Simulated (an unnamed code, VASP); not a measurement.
# Cross-check of InSe between VASP and the unnamed code

Wanted: the spread between two codes on one cell, functional and k mesh. The structure shown is the end of the unnamed-code relaxation below.

Main program and level: unnamed code; plane waves, with VASP 6.6.1 beside it; PBE with D3(BJ).

## (1) Set-up

It takes space group R3m (No. 160, trigonal). Conventional cell: a = 4.022 Å, b = 4.022 Å, c = 25.651 Å, α = 90.00°, β = 90.00°, γ = 120.00°. Nearest to In lie 3 Se at 2.66 Å and 1 In at 2.80 Å. Se has 3 In at 2.66 Å nearest. Nearest to Se lie 3 In at 2.66 Å. Farther neighbours and most contacts between anions are not listed.

Structure file:

```cif
data_structure
_symmetry_space_group_name_H-M 'R3m:H'
_symmetry_Int_Tables_number 160
_cell_length_a 4.0219
_cell_length_b 4.0219
_cell_length_c 25.6505
_cell_angle_alpha 90.000
_cell_angle_beta 90.000
_cell_angle_gamma 120.000
_cell_volume 359.33
loop_
_atom_site_label
_atom_site_type_symbol
_atom_site_symmetry_multiplicity
_atom_site_Wyckoff_symbol
_atom_site_fract_x
_atom_site_fract_y
_atom_site_fract_z
_atom_site_occupancy
In1 In 3 a 0.00000 0.00000 0.99857 1
In2 In 3 a 0.00000 0.00000 0.88923 1
Se1 Se 3 a 0.66667 0.33333 0.71594 1
Se2 Se 3 a 0.33333 0.66667 0.83857 1
```

## (2) the unnamed code: relaxation, PBE with D3(BJ)

The unnamed code runs on its PAW soft_1 files.

This run makes the geometry at which the two programs are then compared.

input.yaml reads:

```yaml
crystal:
  lattice:
    - [4.00653591, 0.0, 0.0]
    - [-2.003267955, 3.4697618792, 0.0]
    - [0.0, 0.0, 25.65051745]
  atoms:
    - { symbol: In, position: [0.0, 0.0, 0.9999656] }
    - { symbol: In, position: [0.0, 0.0, 0.8878102] }
    - { symbol: In, position: [0.6666667, 0.3333333, 0.333299] }
    - { symbol: In, position: [0.6666667, 0.3333333, 0.2211436] }
    - { symbol: In, position: [0.3333333, 0.6666667, 0.6666323] }
    - { symbol: In, position: [0.3333333, 0.6666667, 0.5544769] }
    - { symbol: Se, position: [0.0, 0.0, 0.3848649] }
    - { symbol: Se, position: [0.0, 0.0, 0.1696593] }
    - { symbol: Se, position: [0.6666667, 0.3333333, 0.7181982] }
    - { symbol: Se, position: [0.6666667, 0.3333333, 0.5029926] }
    - { symbol: Se, position: [0.3333333, 0.6666667, 0.0515316] }
    - { symbol: Se, position: [0.3333333, 0.6666667, 0.8363259] }
kpoints:
  mp_grid: { grid: [8, 8, 2] }
scf:
  occupations: { method: fermi_dirac, width: 0.02 }
hamiltonian:
  xc: pbe
  pseudopotentials: { kind: paw, paw: { folder: soft_1 } }
  dispersion: d3bj
basis:
  ecutwfc: 600
output:
  forces: true
  stress: true
  write_density: true
  write_potential: true
  elf: true
  volumetric_format: npy
relax:
  f_tol: 0.005
  max_steps: 70
  cell: { stress_tol: 0.02, p_target: 0, fix: [c, alpha, beta, gamma] }
```

Started as:

```console
$ dft run input.yaml --threads 4 --pin off --max-ram 10240MiB --backend cpu --events-out ev --progress --plain --runs-dir out
```

Numbers of over 12 decimals in the logs are rounded to 6 here.

Output:

```text
Warning: the atoms were moved onto the symmetric positions of the space group found under crystal.symmetry.tolerance 1.0e-5 (fractional; no operation is sought that the atoms, as they stand in a round, miss by more than twice it, and no atom is moved by as much as it), and the run uses the moved positions. Before a round's move an operation carried an atom to 1.77e-6 Å from where it should land, the largest such dist [...]
Warning: crystal.symmetry: narrowed to the stabiliser of the fixed cell quantities (relax.cell.fix) — unitary ops 18 → 6. The narrowing is safe, since a smaller group never makes results wrong: the run goes on under it, on as many k-points as the starting group would need, or more. Excluded: 12 operations that would move a fixed cell quantity at a test strain (relax.cell.fix fixes c, alpha, beta, gamma). The cell can leave their symmetry as it relaxes.
Engine: dft, aarch64-unknown-linux-gnu
Pseudopotentials: kind: paw
Pseudopotential: In, paw, valence charge 13, recommended cutoff 420 eV (normal), soft_1/In.paw
Pseudopotential: Se, paw, valence charge 16, recommended cutoff 420 eV (normal), soft_1/Se.paw
Functional definition: PBE
  parameter kappa = 0.804
  parameter beta = 0.066725
  exchange = pbe_x(kappa = kappa, mu = beta*pi^2/3)
  correlation = pbe_c(beta = beta)
Crystal: 12 atoms, lattice volume = 356.586 Å³
Basis set: ecut = 600 eV, 11755 PW (Γ), exchange–correlation on 72×72×432 points (8 copies of the dense FFT grid, shifted against one another)
Bands: 105, of which v1, the nominal top of the filled ones, is band 87 counted from 1 (86 counted from 0)
Symmetry: 6 space group operations
k-points: 42 of 128 (time reversal used)
Non-local potential: In, projectors of the file, l = 0: 2, l = 1: 2, l = 2: 2, l = 3: 1
Non-local potential: Se, projectors of the file, l = 0: 2, l = 1: 2, l = 2: 3, l = 3: 1
PAW form: soft (Blöchl's): semilocal exchange-correlation on the pseudo side does not see the compensation charge
[...]
SCF iter   5: F=—  HF=-66411.699949 eV  |F-HF|=—  |Δ(HF+E_count)|=   2.61e-8  Δρ=8.98e-8  dr2=6.10e-11  ethr=1.00e-12  ⟨swp⟩=1.7  Hψ=4560  notcnv=0
SCF iter   6: F=-66411.699949 eV  HF=-66411.699949 eV  |F-HF|=4.37e-11  |Δ(HF+E_count)|=  2.04e-10  Δρ=3.91e-8  dr2=1.20e-11  ethr=1.00e-12  ⟨swp⟩=6.0  Hψ=16728  notcnv=0
SCF 7 converged in 6 iterations: F = -66411.699949 eV  dr2 = 1.20e-11
relax step   7: F+E_penalty+E_count = -66411.69994934 eV  Δ(F+E_penalty+E_count) = -3.508e-5 eV  max|allowed force component| = 5.263e-4 eV/Å  Δτ_max = 0.0000 Å  P = -0.245 GPa  Ω = 359.326 Å³  fix = [c, alpha, beta, gamma]  reactions: c -0.737 GPa; alpha +0.000, beta -0.000, gamma +0.000 GPa/rad  stress off target by 5.02e-4 GPa on what of the cell is left free  SCF on the basis re-selected at this cell (its energy is not comparable with the rows above)  (6 SCF iters)
basis re-selected at this cell: Δ(F+E_penalty+E_count) = -3.508e-5 eV, ΔP = +0.000 GPa vs the last step (what re-selecting the basis moved, of the pressure what is left beyond the Pulay correction that the steps carried, after the strain that the cell walked since its last selection, with what the two solves' SCF thresholds leave and, on support functions, any second-order correction that the steps lacked; it is no m [...]
SCF converged after 6 iterations
Free energy (F): -66411.699949 eV
Harris-Foulkes:  -66411.699949 eV  (|F-HF|=4.37e-11)
Internal energy: -66411.699949 eV  (E = F + TS)
E sigma→0 (E₀):  -66411.699949 eV
Entropy (-TS):   -0.000000 eV (-0.000 meV/atom)
Fermi energy:    7.007604 eV
--- Per-component energies (eV) ---
  E_band       = -2807.976589
  E_kinetic    = 1972.780726
  E_local      = -24945.397897  (includes V_loc(G=0)·N_el)
  E_nonlocal   = -163.104008
  E_hartree    = 12099.409731
  E_xc         = -1366.269223
  E_vxc        = -1075.715037  (∫ρ·V_xc dr)
  E_paw        = -38038.187977  (= ΣΔE_a)
  E_vpaw       = -2795.359724  (= ΣTr[D̂ρ^β])
  E_aug_tail   = -0.000389  (compensation charges beyond the density's cutoff)
  E_ewald      = -15967.428635
  E_disp       = -3.502280  (pairwise vdW)
  E_smearing   = -0.000000  (= −TS)
  E_closure    = -0.000000  (closes the sum)
  Σ components = -66411.699949   (vs F -66411.699949, Δ=0.00e0)
--- Forces (eV/Å), atoms counted from 1 ---
  atom   1  In     0.00000000    -0.00000000     0.00051307
  atom   2  In    -0.00000000     0.00000000    -0.00052634
  atom   3  In     0.00000000    -0.00000000     0.00051307
  atom   4  In    -0.00000000     0.00000000    -0.00052634
  atom   5  In     0.00000000    -0.00000000     0.00051307
  atom   6  In    -0.00000000     0.00000000    -0.00052634
  atom   7  Se     0.00000002    -0.00000001     0.00018456
  atom   8  Se    -0.00000002     0.00000001    -0.00017139
  atom   9  Se     0.00000002    -0.00000001     0.00018456
  atom  10  Se    -0.00000002     0.00000001    -0.00017139
  atom  11  Se     0.00000002    -0.00000001     0.00018456
  atom  12  Se    -0.00000002     0.00000001    -0.00017139
  max |Σ_I F_I| component: 2.97e-7 eV/Å
--- Stress (GPa, compression-positive) ---
        0.000502      -0.000000       0.000000
       -0.000000       0.000502      -0.000000
        0.000000      -0.000000      -0.736818
  P = ⅓ Tr σ = -0.2453 GPa (-2.453 kbar)
--- Band table (eV; the first three rows and the last of 42) ---
  k-point 0: bands = [... 83 lower, 5.7412, 5.7412, 6.2484, 6.2484, 7.7273, 7.7273, 8.4896, 8.9301, ... 14 higher]
  k-point 1: bands = [... 83 lower, 5.7072, 5.7546, 5.7546, 6.7549, 7.2596, 8.2486, 8.2486, 8.9818, ... 14 higher]
  k-point 2: bands = [... 83 lower, 5.6074, 5.6901, 6.4092, 6.4325, 8.2862, 8.3544, 8.8177, 9.6044, ... 14 higher]
  k-point 41: bands = [... 83 lower, 4.8409, 5.1500, 5.2126, 5.2126, 8.0429, 8.1798, 8.1798, 8.5770, ... 14 higher]
--- Relaxed structure (6 steps of the walk, 4 accepted, 1 SCFs on fresh bases) ---
  F+E_penalty+E_count = -66411.69994934 eV   max|allowed force component| = 5.263e-4 eV/Å   (the final SCF, on the basis selected at the relaxed cell)
  cell:  # Å, volume = 359.3256 Å³
    - [4.021895, -1.5156900629980548e-18, 0]
    - [-2.010947, 3.483063, 0]
    - [0, 0, 25.65051745]
  atoms:
    - { symbol: In, position: [-3.111552741714364e-9, 3.1115527399905448e-9, 0.998565] }
    - { symbol: In, position: [3.0772283089305107e-9, -3.077228307186087e-9, 0.889227] }
    - { symbol: In, position: [0.666667, 0.333333, 0.331899] }
    - { symbol: In, position: [0.666667, 0.333333, 0.222561] }
    - { symbol: In, position: [0.333333, 0.666667, 0.665232] }
    - { symbol: In, position: [0.333333, 0.666667, 0.555894] }
    - { symbol: Se, position: [-3.2594820208195316e-9, 3.2594820180350352e-9, 0.382603] }
    - { symbol: Se, position: [3.2938064536033815e-9, -3.293806450839494e-9, 0.171904] }
    - { symbol: Se, position: [0.666667, 0.333333, 0.715936] }
    - { symbol: Se, position: [0.666667, 0.333333, 0.505238] }
    - { symbol: Se, position: [0.333333, 0.666667, 0.049270] }
    - { symbol: Se, position: [0.333333, 0.666667, 0.838571] }
```

Together with a second run for the bands (not shown), it took 24 min on 4 threads of Arm Neoverse N1, shared host.

## (3) VASP: single point, PBE with D3(BJ)

The same cell, functional, mesh and smearing now go to VASP, with its own data sets.

Lines of VASP's logs that name or quote its potential files are left out.

INCAR reads:

```
SYSTEM = InSe
PREC = Accurate
ENCUT = 500
EDIFF = 1E-06
NELM = 120
ISMEAR = -1
SIGMA = 0.02
LREAL = .FALSE.
ALGO = Normal
GGA = PE
IVDW = 12
NBANDS = 70
LORBIT = 11
LWAVE = .FALSE.
LCHARG = .FALSE.
ISIF = 2
LASPH = .TRUE.
GGA_COMPAT = .FALSE.
EFERMI = MIDGAP
KPAR = 2
```

POSCAR reads:

```
InSe
1.0
    4.0218946785      0.0000000000      0.0000000000
   -2.0109473392      3.4830629629      0.0000000000
    0.0000000000      0.0000000000     25.6505174500
In Se
6 6
Direct
    0.9999999969      0.0000000031      0.9985654221
    0.0000000031      0.9999999969      0.8892271818
    0.6666666636      0.3333333364      0.3318987554
    0.6666666697      0.3333333303      0.2225605151
    0.3333333302      0.6666666698      0.6652320887
    0.3333333364      0.6666666636      0.5558938484
    0.9999999967      0.0000000033      0.3826031291
    0.0000000033      0.9999999967      0.1719043004
    0.6666666634      0.3333333366      0.7159364625
    0.6666666700      0.3333333300      0.5052376337
    0.3333333301      0.6666666699      0.0492697958
    0.3333333366      0.6666666634      0.8385709670
```

KPOINTS reads:

```
Automatic mesh
0
Gamma
8 8 2
0 0 0
```

Potentials, in the order of the species: In_d and Se (PBE family, release 64).

Started as:

```console
$ mpirun -np 2 vasp_std
```

Output:

```text
[banner, memory and clock lines left out]
running    2 mpi-ranks, on    1 nodes
 distrk:  each k-point on    1 cores,    2 groups
 distr:  one band on    1 cores,    1 groups

 POSCAR found type information on POSCAR InSe
 POSCAR found :  2 types and      12 ions
 LDA part: xc-table for (Slater+PW92), standard interpolation
 POSCAR, INCAR and KPOINTS ok, starting setup
 FFT: planning ... GRIDC
 FFT: planning ... GRID_SOFT
 FFT: planning ... GRID
 WAVECAR not read
 entering main loop
       N       E                     dE             d eps       ncg     rms          rms(c)
DAV:   1     0.121523973233E+04    0.12152E+04   -0.48357E+04  2800   0.175E+03
DAV:   2     0.167057220924E+03   -0.10482E+04   -0.10178E+04  2808   0.472E+02
DAV:   3    -0.271692400374E+02   -0.19423E+03   -0.18604E+03  3246   0.207E+02
DAV:   4    -0.431567860007E+02   -0.15988E+02   -0.15760E+02  3384   0.576E+01
DAV:   5    -0.438599960591E+02   -0.70321E+00   -0.70051E+00  3800   0.120E+01    0.124E+01
DAV:   6    -0.425580207388E+02    0.13020E+01   -0.21275E+00  3762   0.166E+01    0.693E+00
DAV:   7    -0.425483929085E+02    0.96278E-02   -0.17013E+00  4176   0.575E+00    0.194E+00
DAV:   8    -0.425310185527E+02    0.17374E-01   -0.18388E-01  4050   0.346E+00    0.145E+00
DAV:   9    -0.425356472515E+02   -0.46287E-02   -0.36997E-02  3488   0.624E-01    0.492E-01
DAV:  10    -0.425358760377E+02   -0.22879E-03   -0.33725E-03  3978   0.479E-01    0.163E-01
DAV:  11    -0.425363625602E+02   -0.48652E-03   -0.15471E-03  3440   0.167E-01    0.356E-02
DAV:  12    -0.425364079132E+02   -0.45353E-04   -0.10633E-04  4592   0.578E-02    0.266E-02
DAV:  13    -0.425364245558E+02   -0.16643E-04   -0.25640E-05  2944   0.195E-02    0.967E-03
DAV:  14    -0.425364259060E+02   -0.13502E-05   -0.89697E-07  2208   0.821E-03    0.207E-03
DAV:  15    -0.425364263958E+02   -0.48986E-06   -0.14157E-06  2328   0.593E-03
   1 F= -.46037712E+02 E0= -.46037712E+02  d E =-.377726E-07
```

OUTCAR, selected parts (step 3):

```text
ion  position               nearest neighbor table
   1  1.000  0.000  0.999-  11 2.66  11 2.66  11 2.66   2 2.80
   2  0.000  1.000  0.889-  12 2.66  12 2.66  12 2.66   1 2.80
   3  0.667  0.333  0.332-   7 2.66   7 2.66   7 2.66   4 2.80
   4  0.667  0.333  0.223-   8 2.66   8 2.66   8 2.66   3 2.80
   5  0.333  0.667  0.665-   9 2.66   9 2.66   9 2.66   6 2.80
   6  0.333  0.667  0.556-  10 2.66  10 2.66  10 2.66   5 2.80
   7  1.000  0.000  0.383-   3 2.66   3 2.66   3 2.66
   8  0.000  1.000  0.172-   4 2.66   4 2.66   4 2.66
   9  0.667  0.333  0.716-   5 2.66   5 2.66   5 2.66
  10  0.667  0.333  0.505-   6 2.66   6 2.66   6 2.66
  11  0.333  0.667  0.049-   1 2.66   1 2.66   1 2.66
  12  0.333  0.667  0.839-   2 2.66   2 2.66   2 2.66

  LATTYP: Found a hexagonal cell.
 ALAT       =     4.0218946785
 C/A-ratio  =     6.3777198312

 Subroutine GETGRP returns: Found  6 space group operations
 (whereof  6 operations were pure point group operations)

The static configuration has the point symmetry C_3v.

 Found     20 irreducible k-points:

   k-points           NKPTS =     20   k-points in BZ     NKDIM =     20   number of bands    NBANDS=     70

   dimension x,y,z NGX =    30 NGY =   30 NGZ =  192
   dimension x,y,z NGXF=    60 NGYF=   60 NGZF=  384

   ENCUT  =  500.0 eV  36.75 Ry    6.06 a.u.   7.33  7.33 46.77*2*pi/ulx,y,z

   NELECT =     114.0000    total number of electrons

 k-points in reciprocal lattice and weights: Automatic mesh
   0.00000000  0.00000000  0.00000000       0.008
   0.12500000 -0.00000000  0.00000000       0.047
   0.25000000 -0.00000000  0.00000000       0.047
   0.37500000 -0.00000000  0.00000000       0.047
   0.50000000 -0.00000000  0.00000000       0.023
   0.12500000  0.12500000  0.00000000       0.047
   0.25000000  0.12500000  0.00000000       0.094
   0.37500000  0.12500000  0.00000000       0.094
   0.25000000  0.25000000  0.00000000       0.047
[...]
0.25000000  0.25000000  0.50000000       0.047
   0.37500000  0.25000000  0.50000000       0.047

 average (electrostatic) potential at core
       1 -97.3853       2 -97.3865       3 -97.3853       4 -97.3865       5 -97.3853
       6 -97.3865       7 -54.2720       8 -54.2743       9 -54.2720      10 -54.2743
      11 -54.2720      12 -54.2743

 E-fermi :   4.0363

 k-point     1 :       0.0000    0.0000    0.0000
  band No.  band energies     occupation
    ...
     53       2.7692      2.00000
     54       2.7692      2.00000
     55       2.7692      2.00000
     56       3.2798      2.00000
     57       3.2798      2.00000
     58       4.7525      0.00000
     59       4.7525      0.00000
     60       5.5102      0.00000
     61       5.9531      0.00000
     62       6.0413      0.00000
    ...

 k-point     2 :       0.1250   -0.0000    0.0000
  band No.  band energies     occupation
    ...
     53       2.5949      2.00000
     54       2.6351      2.00000
     55       2.7219      2.00000
     56       3.4425      2.00000
     57       3.4661      2.00000
     58       5.3120      0.00000
     59       5.3804      0.00000
     60       5.8416      0.00000
     61       6.6281      0.00000
     62       6.6608      0.00000
    ...

 k-point     3 :       0.2500   -0.0000    0.0000
  band No.  band energies     occupation
    ...
     53       2.2327      2.00000
     54       2.3082      2.00000
     55       2.8144      2.00000
     56       3.1197      2.00000
     57       3.2350      2.00000
     58       5.6645      0.00000
     59       5.8636      0.00000
     60       5.8703      0.00000
     61       5.9067      0.00000
     62       6.2229      0.00000
    ...

 Edisp (eV)   -3.50129

  Total       0.10610     0.10610    -1.55378     0.00000     0.00000    -0.00000
  in kB       0.47309     0.47309    -6.92805     0.00000     0.00000    -0.00000
  external pressure =       -1.99 kB  Pullay stress =        0.00 kB

  energy-cutoff  :      500.00
  volume of cell :      359.33
      direct lattice vectors                 reciprocal lattice vectors
     4.021894678  0.000000000  0.000000000     0.248639032  0.143551812  0.000000000
    -2.010947339  3.483062963  0.000000000     0.000000000  0.287103624  0.000000000
     0.000000000  0.000000000 25.650517450     0.000000000  0.000000000  0.038985568

 POSITION                                       TOTAL-FORCE (eV/Angst)
 -----------------------------------------------------------------------------------
      4.02189      0.00000     25.61372         0.000000     -0.000000     -0.013894
     -2.01095      3.48306     22.80914         0.000000     -0.000000      0.014172
      2.01095      1.16102      8.51337         0.000000     -0.000000     -0.013894
      2.01095      1.16102      5.70879        -0.000000      0.000000      0.014172
     -0.00000      2.32204     17.06355         0.000000     -0.000000     -0.013894
      0.00000      2.32204     14.25896         0.000000      0.000000      0.014172
      4.02189      0.00000      9.81397        -0.000000      0.000000      0.015365
     -2.01095      3.48306      4.40943        -0.000000      0.000000     -0.015643
      2.01095      1.16102     18.36414        -0.000000      0.000000      0.015365
      2.01095      1.16102     12.95961        -0.000000      0.000000     -0.015643
     -0.00000      2.32204      1.26380        -0.000000     -0.000000      0.015365
      0.00000      2.32204     21.50978        -0.000000      0.000000     -0.015643
 -----------------------------------------------------------------------------------
    total drift:                                0.000000      0.000000     -0.000099

  FREE ENERGIE OF THE ION-ELECTRON SYSTEM (eV)
  ---------------------------------------------------
  free  energy   TOTEN  =       -46.0377116845 eV

  energy  without entropy=      -46.0377116467  energy(sigma->0) =      -46.03771167

 total charge
# of ion       s       p       d       tot
------------------------------------------
    1        0.859   0.654   9.882  11.395
    2        0.859   0.655   9.882  11.396
    3        0.859   0.654   9.882  11.395
    4        0.859   0.655   9.882  11.396
    5        0.859   0.654   9.882  11.395
    6        0.859   0.655   9.882  11.396
    7        1.474   2.329   0.022   3.825
    8        1.473   2.330   0.022   3.825
    9        1.474   2.329   0.022   3.825
   10        1.473   2.330   0.022   3.825
   11        1.474   2.329   0.022   3.825
   12        1.473   2.330   0.022   3.825
--------------------------------------------------
tot         13.994  17.902  59.425  91.321

[... 3 further parts left out ...]
```

The run ends at a pressure of -0.20 GPa, with forces up to 0.016 eV/Å.

## (4) Side by side

Known differences besides the potentials themselves: the data sets hold 174 valence electrons in the unnamed code (on its PAW soft_1 files) and 114 in VASP; the cutoff is 600 eV in the unnamed code and 500 eV in VASP; the unnamed code's pressure holds a Pulay correction, VASP's none. Total energies have different zeros and are not compared.

The two programs side by side:

| quantity | unnamed code | VASP | difference |
| --- | --- | --- | --- |
| pressure (GPa) | -0.25 | -0.20 | -0.05 |
| gap on the k mesh (eV) | 0.505 | 0.493 | +0.012 |

The largest component of a force difference here is 15 meV/Å. A gap on the mesh is an upper bound, since the band edges may lie between its points.

## (5) Summary of results

| Item | Value |
| --- | --- |
| difference in gap on the k mesh (single point, PBE with D3(BJ)) | 0.012 eV |
| r.m.s. force difference (single point, PBE with D3(BJ)) | 8.6 meV/Å |

The r.m.s. force difference is 8.6 meV/Å (single point, PBE with D3(BJ)), within the 12 meV/Å picked in this series as the mark of a large difference. The data sets hold unlike numbers of valence electrons (174 in the unnamed code and 114 in VASP), so part of the differences may come from the potentials. How closely two codes agree says nothing of how well the functional describes the real material.

[Lines on the potential files, build, host, timing and source positions are cut from VASP's logs without a mark.]

[Logs are printed without paths, hosts, clocks, repeated set-up lines and the standing remarks that a program may print on its own settings, such as how far it seeks lower states.]

[Hosts, paths, dates, database ids (printed as entryN), source tags and the programs' standing remarks are cut or masked in the printed files.]

[VASP runs that did not converge can be left out without a line of their own.]
